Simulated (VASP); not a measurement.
# EuAl2Ge2 (P-3m1) in VASP: single point with LDA

Aim: the single point of EuAl2Ge2 with LDA.

Program: VASP 6.6.1. These are calculated values, not measurements. Logs are shortened: lines on timing, memory, paths and dates and some standing lists are left out, and cuts for length are marked.

## 1. The cell of the first run

It takes space group P-3m1 (No. 164, trigonal). The conventional cell has a = 4.214 Å, b = 4.214 Å, c = 7.320 Å, α = 90.00°, β = 90.00°, γ = 120.00°. Eu (site symmetry -3m) has 6 Ge at 3.13 Å and 6 Al at 3.60 Å and 6 Eu at 4.21 Å within 4.3 Å. Al (site symmetry 3m) has 4 Ge at 2.53 to 2.71 Å and 3 Al at 3.17 Å within 3.3 Å. Ge (site symmetry 3m) has 4 Al at 2.53 to 2.71 Å and 3 Eu at 3.13 Å within 3.3 Å.

## 2. Single point, LDA, collinear spin, antiferromagnetic start

INCAR

```
  ALGO = Normal
  EDIFF = 1E-6
  ENCUT = 520
  GGA = CA
  ISIF = 2
  ISMEAR = -1
  ISPIN = 2
  KPAR = 4
  LASPH = T
  LCHARG = T
  LMAXMIX = 6
  LORBIT = 11
  LREAL = F
  LVHAR = T
  LWAVE = F
  MAGMOM = 7 -7 0 0 0 0 0 0 0 0
  NBANDS = 66
  NELM = 150
  PREC = Accurate
  SIGMA = 0.1
```

KPOINTS

```
k-points
0
Gamma
  7 4 4
```

POSCAR

```
EuAl2Ge2
1.0
    4.2140000000      0.0000000000      0.0000000000
    0.0000000000      7.2988621040      0.0000000000
    0.0000000000      0.0000000000      7.3200000000
Eu Al Ge
2 4 4
Direct
    0.0000000000      0.0000000000      0.0000000000
    0.5000000000      0.5000000000      0.0000000000
    0.0000000000      0.3333333340      0.6383000000
    0.5000000000      0.8333333330      0.6383000000
    0.5000000010      0.1666666660      0.3617000000
    0.0000000000      0.6666666670      0.3617000000
    0.0000000000      0.3333333340      0.2684000000
    0.5000000000      0.8333333330      0.2684000000
    0.5000000010      0.1666666660      0.7316000000
    0.0000000000      0.6666666670      0.7316000000
```

Potentials or basis: VASP PAW PBE potentials, release 64 (Eu, Al, Ge_d).

The run is started by

```
$ cat potpaw_PBE.64/Eu/POTCAR potpaw_PBE.64/Al/POTCAR potpaw_PBE.64/Ge_d/POTCAR > POTCAR
$ mpirun -np 4 vasp_std > vasp.out
```

OUTCAR:

```text
EDIFF = 1E-6
   ENCUT = 520
   GGA = CA
   ISIF = 2
   ISMEAR = -1
   ISPIN = 2
   LASPH = T
   LORBIT = 11
   LREAL = F
   NELM = 150
   PREC = Accurate

 ion  position               nearest neighbor table
   1  0.000  0.000  0.000-   9 3.13  10 3.13   9 3.13   8 3.13   8 3.13   7 3.13
   2  0.500  0.500  0.000-   7 3.13   7 3.13   8 3.13  10 3.13  10 3.13   9 3.13
   3  0.000  0.333  0.638-  10 2.53   9 2.53   9 2.53   7 2.71   6 3.17   5 3.17   5 3.17
   4  0.500  0.833  0.638-  10 2.53  10 2.53   9 2.53   8 2.71   6 3.17   6 3.17   5 3.17
   5  0.500  0.167  0.362-   8 2.53   7 2.53   7 2.53   9 2.71   4 3.17   3 3.17   3 3.17
   6  0.000  0.667  0.362-   8 2.53   8 2.53   7 2.53  10 2.71   4 3.17   4 3.17   3 3.17
   7  0.000  0.333  0.268-   6 2.53   5 2.53   5 2.53   3 2.71   2 3.13   2 3.13   1 3.13
   8  0.500  0.833  0.268-   6 2.53   6 2.53   5 2.53   4 2.71   2 3.13   1 3.13   1 3.13
   9  0.500  0.167  0.732-   4 2.53   3 2.53   3 2.53   5 2.71   1 3.13   1 3.13   2 3.13
  10  0.000  0.667  0.732-   4 2.53   4 2.53   3 2.53   6 2.71   1 3.13   2 3.13   2 3.13

  LATTYP: Found a simple orthorhombic cell.
 ALAT       =     4.2140000000
 B/A-ratio  =     1.7320508078
 C/A-ratio  =     1.7370669198

  Lattice vectors:

 A1 = (   4.2140000000,   0.0000000000,   0.0000000000)
 A2 = (   0.0000000000,   7.2988621040,   0.0000000000)
 A3 = (   0.0000000000,   0.0000000000,   7.3200000000)

Analysis of symmetry for initial positions (statically):
=====================================================================
 Subroutine PRICEL returns following result:

  LATTYP: Found a hexagonal cell.
 ALAT       =     4.2140000000
 C/A-ratio  =     1.7370669198
[... 12 lines left out ...]
 Subroutine GETGRP returns: Found  4 space group operations
 (whereof  4 operations were pure point group operations)
 out of a pool of  8 trial point group operations.

The static configuration has the point symmetry C_2h.

Analysis of symmetry for dynamics (positions and initial velocities):
=====================================================================
 Subroutine PRICEL returns following result:

  LATTYP: Found a hexagonal cell.
 ALAT       =     4.2140000000
 C/A-ratio  =     1.7370669198
[... 12 lines left out ...]
 Subroutine GETGRP returns: Found  4 space group operations
 (whereof  4 operations were pure point group operations)
 out of a pool of  8 trial point group operations.

The dynamic configuration has the point symmetry C_2h.

Analysis of structural, dynamic, and magnetic symmetry:
[... 184 lines left out ...]
 k-point     1 :       0.0000    0.0000    0.0000
  band No.  band energies     occupation
      1     -36.2538      1.00000
      2     -33.4935      1.00000
      3     -19.1238      1.00000
      4     -19.1220      1.00000
      5     -19.1209      1.00000
      6     -19.1206      1.00000
[... 1573 lines left out ...]
     62       8.4706      0.00000
     63       8.7120      0.00000

 [... further k-points ...]

 spin component 2

 k-point     1 :       0.0000    0.0000    0.0000
  band No.  band energies     occupation
      1     -36.2538      1.00000
      2     -33.4935      1.00000
      3     -19.1238      1.00000
      4     -19.1220      1.00000
      5     -19.1209      1.00000
      6     -19.1206      1.00000
[... 1573 lines left out ...]
     62       8.4707      0.00000
     63       8.7175      0.00000

 [... further k-points ...]

 [bands above 63 left out]

------------------------ aborting loop because EDIFF is reached ----------------------------------------

  FORCE on cell =-STRESS in cart. coord.  units (eV):
  Direction    XX          YY          ZZ          XY          YZ          ZX
  --------------------------------------------------------------------------------------
  -------------------------------------------------------------------------------------
  Total       -3.6928417     -4.1353468     -9.7204734      0.0000000      0.0025301      0.0000000
  in kB      -26.2791009    -29.4280676    -69.1730979      0.0000000      0.0180049      0.0000000
  external PRESSURE =     -41.6267555 kB  Pullay stress =       0.0000000 kB

 VOLUME and BASIS-vectors are now :
 -----------------------------------------------------------------------------
  energy-cutoff  :      520.00
  volume of cell :      225.14
      direct lattice vectors                 reciprocal lattice vectors
     4.214000000  0.000000000  0.000000000     0.237304224  0.000000000  0.000000000
     0.000000000  7.298862104  0.000000000     0.000000000  0.137007658  0.000000000
     0.000000000  0.000000000  7.320000000     0.000000000  0.000000000  0.136612022

 POSITION                                       TOTAL-FORCE (eV/Angst)
 -----------------------------------------------------------------------------------
      0.00000      0.00000      0.00000         0.000000      0.000000      0.000000
      2.10700      3.64943      0.00000         0.000000      0.000000      0.000000
      0.00000      2.43295      4.67236         0.000000     -0.016490     -0.247314
      2.10700      6.08239      4.67236         0.000000     -0.016490     -0.247314
      2.10700      1.21648      2.64764         0.000000      0.016490      0.247314
      0.00000      4.86591      2.64764         0.000000      0.016490      0.247314
      0.00000      2.43295      1.96469        -0.000000     -0.007329     -0.089953
      2.10700      6.08239      1.96469         0.000000     -0.007329     -0.089953
      2.10700      1.21648      5.35531        -0.000000      0.007329      0.089953
      0.00000      4.86591      5.35531         0.000000      0.007329      0.089953
 -----------------------------------------------------------------------------------
    total drift:                               -0.000002      0.000000      0.000000

  FREE ENERGIE OF THE ION-ELECTRON SYSTEM (eV)
  ---------------------------------------------------
  free  energy   TOTEN  =       -65.1761783012 eV

  energy  without entropy=      -64.9826413577  energy(sigma->0) =      -65.07940983

 total charge

# of ion       s       p       d       f       tot
--------------------------------------------------
    1        2.030   5.680   0.378   6.586  14.674
    2        2.030   5.680   0.378   6.586  14.674
    3        0.402   0.344   0.000   0.000   0.747
    4        0.402   0.344   0.000   0.000   0.747
    5        0.402   0.344   0.000   0.000   0.747
    6        0.402   0.344   0.000   0.000   0.747
    7        1.128   1.363   9.991   0.000  12.482
    8        1.128   1.363   9.991   0.000  12.482
    9        1.128   1.363   9.991   0.000  12.482
   10        1.128   1.363   9.991   0.000  12.482
--------------------------------------------------
tot         10.183  18.190  40.719  13.172  82.264

 magnetization (x)

# of ion       s       p       d       f       tot
--------------------------------------------------
    1       -0.006  -0.085   0.069   6.554   6.532
    2        0.006   0.085  -0.069  -6.554  -6.532
    3        0.000  -0.001   0.000   0.000  -0.001
    4       -0.000   0.001   0.000   0.000   0.001
    5       -0.000   0.001   0.000   0.000   0.001
    6        0.000  -0.001   0.000   0.000  -0.001
    7        0.002   0.002  -0.001   0.000   0.002
    8       -0.002  -0.002   0.001   0.000  -0.002
    9       -0.002  -0.002   0.001   0.000  -0.002
   10        0.002   0.002  -0.001   0.000   0.002
--------------------------------------------------
tot          0.000   0.000   0.000   0.000   0.000
```

OSZICAR:

```text
N       E                     dE             d eps       ncg     rms          rms(c)
DAV:   1     0.106224040980E+04    0.10622E+04   -0.40097E+04 14978   0.537E+03
DAV:   2     0.265674859959E+03   -0.79657E+03   -0.73494E+03 14712   0.123E+03
DAV:   3    -0.130269752535E+02   -0.27870E+03   -0.26252E+03 13498   0.305E+02
[... 16 lines left out ...]
DAV:  20    -0.651761661554E+02    0.11529E-03   -0.81153E-04 19168   0.250E-01    0.226E-01
DAV:  21    -0.651761722444E+02   -0.60891E-05   -0.14991E-04 18824   0.613E-02    0.160E-01
DAV:  22    -0.651761767565E+02   -0.45121E-05   -0.53864E-05 17048   0.285E-02    0.113E-01
DAV:  23    -0.651761778547E+02   -0.10982E-05   -0.19296E-05 17400   0.466E-02    0.403E-02
DAV:  24    -0.651761787567E+02   -0.90197E-06   -0.10581E-05 14184   0.159E-02    0.359E-02
DAV:  25    -0.651761783012E+02    0.45545E-06   -0.19470E-06 10680   0.172E-02
   1 F= -.65176178E+02 E0= -.65079410E+02  d E =-.193537E+00  mag=     0.0000
```

stdout:

```text
POSCAR found type information on POSCAR EuAlGe
 POSCAR found :  3 types and      10 ions
 scaLAPACK will be used
 -----------------------------------------------------------------------------
|                                                                             |
|                                                                             |
|     You enforced a specific xc type in the INCAR file but a different       |
|     I HOPE YOU KNOW WHAT YOU ARE DOING!                                     |
|                                                                             |
 -----------------------------------------------------------------------------

 LDA part: xc-table for (Slater(with rela. corr.)+CA(PZ))
 , standard interpolation
 POSCAR, INCAR and KPOINTS ok, starting setup
 FFT: planning ... GRIDC
 FFT: planning ... GRID_SOFT
 FFT: planning ... GRID
 WAVECAR not read
 entering main loop
```

It took 9.1 min on 4 MPI ranks of Intel Xeon Platinum 8488C (Sapphire Rapids), shared host; peak memory 0.89 GiB.

Results:

| Property | Result |
| --- | --- |
| Free energy | -65.1762 eV |
| Pressure | -4.2 GPa |
| Largest force | 0.248 eV/Å |
| Band gap on the k mesh | zero (filled and empty bands overlap) |
| Net moment | 0.00 μB per cell |
| Site moments | Eu +6.53, -6.53; Al -0.00, +0.00 (each value once); Ge +0.00, -0.00 (each value once) μB |
| Valence electrons inside the program's atomic spheres | Eu 14.67; Al 0.75; Ge 12.48 |

Forces on the atoms (eV/Å):
```
Eu   0.000  0.000  0.000
Eu   0.000  0.000  0.000
Al   0.000 -0.016 -0.247
Al   0.000 -0.016 -0.247
Al   0.000  0.016  0.247
Al   0.000  0.016  0.247
Ge   0.000 -0.007 -0.090
Ge   0.000 -0.007 -0.090
Ge   0.000  0.007  0.090
Ge   0.000  0.007  0.090
```

Caveat: the cell stands under tension; the antiferromagnetic order is the one typed at the start, and another may lie lower; the PAW data sets were made with another functional, which shifts forces and pressure a little; spin-orbit coupling is left out, which moves the levels of the heavy elements; semilocal functionals describe open f shells poorly, which spoils levels, moments and volumes. The state reached can hang on the start; a lower one may exist.
